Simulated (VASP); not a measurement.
# Ca2AsI (R-3m) in VASP: a series of runs

Ca2AsI is run at these levels: r2SCAN; tasks: single point.

Program: VASP 6.6.1. These are calculated values, not measurements. Logs are shortened: lines on timing, memory, paths and dates and some standing lists are left out, and cuts for length are marked.

**1. The cell of the first run**

Symmetry: R-3m, No. 166, trigonal system. Conventional cell: a = 4.617 Å, b = 4.617 Å, c = 21.733 Å, α = 90.00°, β = 90.00°, γ = 120.00°. Within 4.0 Å of Ca (site symmetry 3m) lie 3 As at 3.01 Å and 3 I at 3.47 Å and 3 Ca at 3.87 Å. Within 4.0 Å of As (site symmetry -3m) lie 6 Ca at 3.01 Å. I (site symmetry -3m) has 6 Ca at 3.47 Å and 6 As at 4.50 Å and 6 I at 4.62 Å within 4.7 Å.

**2. Single point, r2SCAN (strain +0.050 along x and y, -0.025 along z)**

POSCAR

```
Ca2AsI
1.0
    2.3084241588      1.3327693095      7.2442500000
   -2.3084241588      1.3327693095      7.2442500000
    0.0000000000     -2.6655386189      7.2442500000
Ca As I
2 1 1
Direct
    0.2313000000      0.2313000000      0.2313000000
    0.7687000000      0.7687000000      0.7687000000
    0.5000000000      0.5000000000      0.5000000000
    0.0000000000      0.0000000000      0.0000000000
```

INCAR.step1

```
PREC     = Accurate       # precision mode
ENCUT    = 520            # plane-wave cutoff, eV
ISMEAR   = 0              # smearing method
SIGMA    = 0.05           # smearing width, eV
LREAL    = False          # projectors in reciprocal space
LASPH    = True           # aspherical terms in the spheres
NELM     = 80             # most SCF steps
NBANDS   = 24             # bands
GGA      = PE             # functional
ALGO     = Normal         # electronic algorithm
EDIFF    = 1E-4           # SCF threshold, eV
LWAVE    = True           # write WAVECAR
LCHARG   = False          # write CHGCAR
```

INCAR.step2

```
PREC     = Accurate       # precision mode
ENCUT    = 520            # plane-wave cutoff, eV
EDIFF    = 1E-7           # SCF threshold, eV
ISMEAR   = 0              # smearing method
SIGMA    = 0.05           # smearing width, eV
LREAL    = False          # projectors in reciprocal space
LASPH    = True           # aspherical terms in the spheres
NELM     = 80             # most SCF steps
ALGO     = Normal         # electronic algorithm
ISIF     = 2              # what is computed and relaxed
LWAVE    = False          # write WAVECAR
LCHARG   = False          # write CHGCAR
METAGGA  = R2SCAN         # meta-GGA
LMIXTAU  = True         
NBANDS   = 24             # bands
ISTART   = 1
```

KPOINTS

```
regular mesh
0
Gamma
  6 6 6
```

Potentials or basis: VASP PAW PBE potentials, release 64 (Ca_sv, As, I).

Launch:

```
$ cat potpaw_PBE.64/Ca_sv/POTCAR potpaw_PBE.64/As/POTCAR potpaw_PBE.64/I/POTCAR > POTCAR
$ cp INCAR.step1 INCAR
$ mpirun -np 1 vasp_std > vasp.out
$ cp INCAR.step2 INCAR
$ mpirun -np 1 vasp_std > vasp.out
```

OUTCAR:

```text
PREC = Accurate
   ENCUT = 520
   EDIFF = 1E-7
   ISMEAR = 0
   LREAL = False
   LASPH = True
   NELM = 80
   ISIF = 2
   METAGGA = R2SCAN
   ISTART = 1

 ion  position               nearest neighbor table
   1  0.231  0.231  0.231-   3 3.01   3 3.01   3 3.01
   2  0.769  0.769  0.769-   3 3.01   3 3.01   3 3.01
   3  0.500  0.500  0.500-   1 3.01   2 3.01   1 3.01   1 3.01   2 3.01   2 3.01
   4  0.000  0.000  0.000-

  LATTYP: Found a trigonal (rhomboedric) cell.
 ALAT       =     7.7190837663
 COS(alpha) =     0.8211332115

  Lattice vectors:

 A1 = (   2.3084241588,   1.3327693095,   7.2442500000)
 A2 = (  -2.3084241588,   1.3327693095,   7.2442500000)
 A3 = (   0.0000000000,  -2.6655386189,   7.2442500000)

Analysis of symmetry for initial positions (statically):
=====================================================================
 Subroutine PRICEL returns:
 Original cell was already a primitive cell.

 Routine SETGRP: Setting up the symmetry group for a
 trigonal (rhombohedral) supercell.

 Subroutine GETGRP returns: Found 12 space group operations
 (whereof 12 operations were pure point group operations)
 out of a pool of 12 trial point group operations.

The static configuration has the point symmetry D_3d.

Analysis of symmetry for dynamics (positions and initial velocities):
=====================================================================
 Subroutine PRICEL returns:
 Original cell was already a primitive cell.

 Routine SETGRP: Setting up the symmetry group for a
 trigonal (rhombohedral) supercell.

 Subroutine GETGRP returns: Found 12 space group operations
 (whereof 12 operations were pure point group operations)
 out of a pool of 12 trial point group operations.

The dynamic configuration has the point symmetry D_3d.

 Subroutine INISYM returns: Found 12 space group operations
 (whereof 12 operations are pure point group operations),
 and found     1 'primitive' translations

----------------------------------------------------------------------------------------

                                     Primitive cell

  volume of cell :     133.7258

  direct lattice vectors                    reciprocal lattice vectors
     2.308424159  1.332769309  7.244250000     0.216597976  0.125052900  0.046013505
    -2.308424159  1.332769309  7.244250000    -0.216597976  0.125052900  0.046013505
     0.000000000 -2.665538619  7.244250000     0.000000000 -0.250105799  0.046013505
[... 88 lines left out ...]
   EDIFF  = 0.1E-06   stopping-criterion for ELM
   LREAL  =      F    real-space projection
   EDIFFG = 0.1E-05   stopping-criterion for IOM
   NSW    =      0    number of steps for IOM
   IBRION =     -1    ionic relax: 0-MD 1-quasi-New 2-CG
   NFREE  =      0    steps in history (QN), initial steepest desc. (CG)
   ISIF   =      2    stress and relaxation
   ISYM   =      2    0-nonsym 1-usesym 2-fastsym
   POTIM  = 0.5000    time-step for ionic-motion
   TEBEG  =    0.0;   TEEND  =   0.0 temperature during run
   PSTRESS=    0.0 pullay stress
   NELECT =      32.0000    total number of electrons
   NUPDOWN=      -1.0000    fix difference up-down
   EMIN   =  10.00;   EMAX   =-10.00  energy-range for DOS
   EFERMI =   0.00;   METHOD = LEGACY
   ISMEAR =     0;   SIGMA  =   0.05  broadening in eV -4-tet -1-fermi 0-gaus
   EFERMI_NEDOS =   21; number of points for ismear=-14 and -15
   IALGO  =     38    algorithm
   IMIX   =      4    mixing-type and parameters
     AMIX     =   0.40;   BMIX     =  1.00
     AMIX_MAG =   1.60;   BMIX_MAG =  1.00
  volume/ion in A,a.u.               =      33.43       225.61
  Fermi-wavevector in a.u.,A,eV,Ry     =   1.016373  1.920666 14.055006  1.033014
  Thomas-Fermi vector in A             =   2.149713
   LORBIT       =      0    0 simple, 1 ext, 2 COOP (PROOUT), +10 PAW based schemes
   METAGGA = R2SCAN    functional components
   LHFCALC =     F    Hartree Fock is set to
   AEXX    =    0.0000 exact exchange contribution
   IVDW    =     0    specifies the selected vdW correction
   LEPSILON=     F    determine dielectric tensor
   LRPA    =     F    only Hartree local field effects (RPA)
 non-spin polarized calculation
 Gauss-broadening in eV      SIGMA  =   0.05
  energy-cutoff  :      520.00
  volume of cell :      133.73
 maximum number of plane-waves:      3627
 NGX is ok and might be reduce to    60
   NGX = 29   NGY = 29   NGZ = 29

 number of electron      32.0000001 magnetization

 Free energy of the ion-electron system (eV)
  ---------------------------------------------------
  ext. energy  EPLUGINS =         0.00000000
  ---------------------------------------------------
  free energy    TOTEN  =       -59.74742142 eV

  energy without entropy =      -59.74742142  energy(sigma->0) =      -59.74742142

 E-fermi :   2.7409     XC(G=0):  -8.7382

 val. band max:        2.5089549619   @ k =   0.0000   0.0000   0.0000
 cond. band min:       4.5580149011   @ k =   0.5000   0.5000   0.0000
 fundamental gap:      2.0490599393
 Fermi energy:         2.7408782615

 k-point     1 :       0.0000    0.0000    0.0000
  band No.  band energies     occupation
      1     -39.8240      2.00000
      2     -39.8161      2.00000
      3     -20.0356      2.00000
      4     -19.9647      2.00000
      5     -19.9123      2.00000
      6     -19.9123      2.00000
[... 637 lines left out ...]
     23       7.4239      0.00000
     24       7.7009      0.00000

 [... further k-points ...]

------------------------ aborting loop because EDIFF is reached ----------------------------------------

  FORCE on cell =-STRESS in cart. coord.  units (eV):
  Direction    XX          YY          ZZ          XY          YZ          ZX
  --------------------------------------------------------------------------------------
  -------------------------------------------------------------------------------------
  Total       -3.0670244     -3.0670244     -0.3610144     -0.0000000     -0.0000000      0.0000000
  in kB      -36.7462084    -36.7462084     -4.3253357     -0.0000000     -0.0000000      0.0000000
  external PRESSURE =     -25.9392508 kB  Pullay stress =       0.0000000 kB

 VOLUME and BASIS-vectors are now :
 -----------------------------------------------------------------------------
  energy-cutoff  :      520.00
  volume of cell :      133.73
      direct lattice vectors                 reciprocal lattice vectors
     2.308424159  1.332769309  7.244250000     0.216597976  0.125052900  0.046013505
    -2.308424159  1.332769309  7.244250000    -0.216597976  0.125052900  0.046013505
     0.000000000 -2.665538619  7.244250000     0.000000000 -0.250105799  0.046013505

 POSITION                                       TOTAL-FORCE (eV/Angst)
 -----------------------------------------------------------------------------------
      0.00000      0.00000      5.02679        -0.000000     -0.000000     -0.137294
      0.00000      0.00000     16.70596        -0.000000      0.000000      0.137294
      0.00000      0.00000     10.86637         0.000000     -0.000000      0.000000
      0.00000      0.00000      0.00000        -0.000000      0.000000      0.000000
 -----------------------------------------------------------------------------------
    total drift:                                0.000000     -0.000000      0.000000

  FREE ENERGIE OF THE ION-ELECTRON SYSTEM (eV)
  ---------------------------------------------------
  free  energy   TOTEN  =       -59.7474214163 eV

  energy  without entropy=      -59.7474214163  energy(sigma->0) =      -59.74742142
```

OUTCAR.step1:

```text
PREC = Accurate
   ENCUT = 520
   ISMEAR = 0
   LREAL = False
   LASPH = True
[... 877 lines left out ...]
      0.00000      0.00000      5.02679        -0.000000     -0.000000     -0.135398
      0.00000      0.00000     16.70596        -0.000000      0.000000      0.135398
      0.00000      0.00000     10.86637        -0.000000     -0.000000      0.000000
      0.00000      0.00000      0.00000         0.000000     -0.000000      0.000000
 -----------------------------------------------------------------------------------
    total drift:                                0.000000     -0.000000      0.000000

  FREE ENERGIE OF THE ION-ELECTRON SYSTEM (eV)
  ---------------------------------------------------
  free  energy   TOTEN  =       -15.5721510848 eV

  energy  without entropy=      -15.5721510848  energy(sigma->0) =      -15.57215108
```

OSZICAR.step1:

```text
N       E                     dE             d eps       ncg     rms          rms(c)
DAV:   1     0.248036707434E+03    0.24804E+03   -0.14321E+04  1536   0.116E+03
DAV:   2     0.475882613192E+00   -0.24756E+03   -0.23761E+03  1768   0.320E+02
DAV:   3    -0.154896619412E+02   -0.15966E+02   -0.15823E+02  2568   0.655E+01
DAV:   4    -0.165737675074E+02   -0.10841E+01   -0.10802E+01  2520   0.148E+01
DAV:   5    -0.166100134188E+02   -0.36246E-01   -0.36244E-01  2216   0.204E+00    0.605E+00
DAV:   6    -0.157592005388E+02    0.85081E+00   -0.15146E+00  2008   0.542E+00    0.335E+00
DAV:   7    -0.155879616055E+02    0.17124E+00   -0.12322E+00  2040   0.442E+00    0.128E+00
DAV:   8    -0.155790436409E+02    0.89180E-02   -0.28731E-01  2032   0.228E+00    0.561E-01
DAV:   9    -0.155716127351E+02    0.74309E-02   -0.38832E-02  2272   0.783E-01    0.322E-01
DAV:  10    -0.155720922224E+02   -0.47949E-03   -0.74271E-03  2296   0.410E-01    0.870E-02
DAV:  11    -0.155721510848E+02   -0.58862E-04   -0.53643E-04  1888   0.122E-01
   1 F= -.15572151E+02 E0= -.15572151E+02  d E =-.998834E-20
```

Run time: 18 min. Hardware: 1 thread of AMD EPYC 7R13 (Zen 3), shared host; peak memory 0.58 GiB.

What came out:

- Free energy: -59.7474 eV
- Pressure: -2.6 GPa
- Largest force: 0.137 eV/Å
- Band gap on the k mesh: 2.05 eV (least direct gap 2.13 eV)

Forces in eV/Å, atoms in the order of the input:
```
Ca   0.000  0.000 -0.137
Ca   0.000  0.000  0.137
As   0.000  0.000  0.000
I    0.000  0.000  0.000
```

Levels at points of the mesh, in eV from the valence-band top:
```
           k point  band 13  band 14  band 15  band 16  band 17  band 18  band 19  band 20
(0.00, 0.00, 0.00)    -2.71    -0.13     0.00     0.00     2.49     3.27     3.27     3.71
(0.50, 0.00, 0.00)    -3.03    -1.78    -0.46    -0.27     2.77     3.39     4.38     4.59
(0.50, 0.50, 0.00)    -3.03    -1.31    -0.27    -0.08     2.05     3.34     3.62     4.36
(0.50, 0.50, 0.50)    -2.67    -1.13    -0.15    -0.15     2.72     3.59     3.59     3.84
```

Caveat: the cell differs from its parent crystal (strain +0.050 along x and y, -0.025 along z); the PAW data sets were made with another functional, which shifts forces and pressure a little; spin-orbit coupling is left out, which moves the levels of the heavy elements. A k mesh can miss the band edges.

**3. Single point, r2SCAN (strain +0.025 along x and y, +0.025 along z)**

POSCAR

```
Ca2AsI
1.0
    2.2534616788      1.3010367069      7.6157500000
   -2.2534616788      1.3010367069      7.6157500000
    0.0000000000     -2.6020734137      7.6157500000
Ca As I
2 1 1
Direct
    0.2313000000      0.2313000000      0.2313000000
    0.7687000000      0.7687000000      0.7687000000
    0.5000000000      0.5000000000      0.5000000000
    0.0000000000      0.0000000000      0.0000000000
```

INCAR.step1, as its differences from that of step 2:

```diff
@@ -6,3 +6,3 @@
 LASPH    = True           # aspherical terms in the spheres
-NELM     = 80             # most SCF steps
+NELM     = 60             # most SCF steps
 NBANDS   = 24             # bands
```

INCAR.step2, as its differences from that of step 2:

```diff
@@ -2,3 +2,3 @@
 ENCUT    = 520            # plane-wave cutoff, eV
-EDIFF    = 1E-7           # SCF threshold, eV
+EDIFF    = 1E-6           # SCF threshold, eV
 ISMEAR   = 0              # smearing method
@@ -7,3 +7,3 @@
 LASPH    = True           # aspherical terms in the spheres
-NELM     = 80             # most SCF steps
+NELM     = 60             # most SCF steps
 ALGO     = Normal         # electronic algorithm
```

KPOINTS is that of step 2.

Potentials or basis: VASP PAW PBE potentials, release 64 (Ca_sv, As, I).

Launch:

```
$ cat potpaw_PBE.64/Ca_sv/POTCAR potpaw_PBE.64/As/POTCAR potpaw_PBE.64/I/POTCAR > POTCAR
$ cp INCAR.step1 INCAR
$ mpirun -np 1 vasp_std > vasp.out
$ cp INCAR.step2 INCAR
$ mpirun -np 1 vasp_std > vasp.out
```

It took 14 min on 1 thread of AMD EPYC 7R13 (Zen 3), shared host; peak memory 0.57 GiB.

Results (log left out):

- Free energy: -59.8225 eV
- Pressure: -2.5 GPa
- Largest force: 0.253 eV/Å
- Band gap on the k mesh: 1.95 eV (least direct gap 2.25 eV)

Forces in eV/Å, atoms in the order of the input:
```
Ca   0.000  0.000 -0.253
Ca   0.000  0.000  0.253
As   0.000  0.000  0.000
I    0.000  0.000  0.000
```

Stress tensor (GPa, compression positive):
```
-2.62  0.00  0.00
 0.00 -2.62  0.00
 0.00  0.00 -2.12
```

Levels at points of the mesh, in eV from the valence-band top:
| k point | band 13 | band 14 | band 15 | band 16 | band 17 | band 18 | band 19 | band 20 |
| --- | --- | --- | --- | --- | --- | --- | --- | --- |
| (0.00, 0.00, 0.00) | -2.67 | -0.55 | 0.00 | 0.00 | 2.42 | 3.33 | 3.33 | 3.46 |
| (0.50, 0.00, 0.00) | -3.06 | -1.93 | -0.68 | -0.30 | 2.56 | 3.29 | 3.97 | 4.56 |
| (0.50, 0.50, 0.00) | -3.05 | -1.58 | -0.39 | -0.30 | 1.95 | 3.14 | 3.29 | 4.31 |
| (0.50, 0.50, 0.50) | -2.64 | -1.46 | -0.12 | -0.12 | 2.78 | 3.59 | 3.59 | 3.80 |

Caveat: the cell differs from its parent crystal (strain +0.025 along x and y, +0.025 along z); the PAW data sets were made with another functional, which shifts forces and pressure a little; spin-orbit coupling is left out, which moves the levels of the heavy elements. A k mesh can miss the band edges.
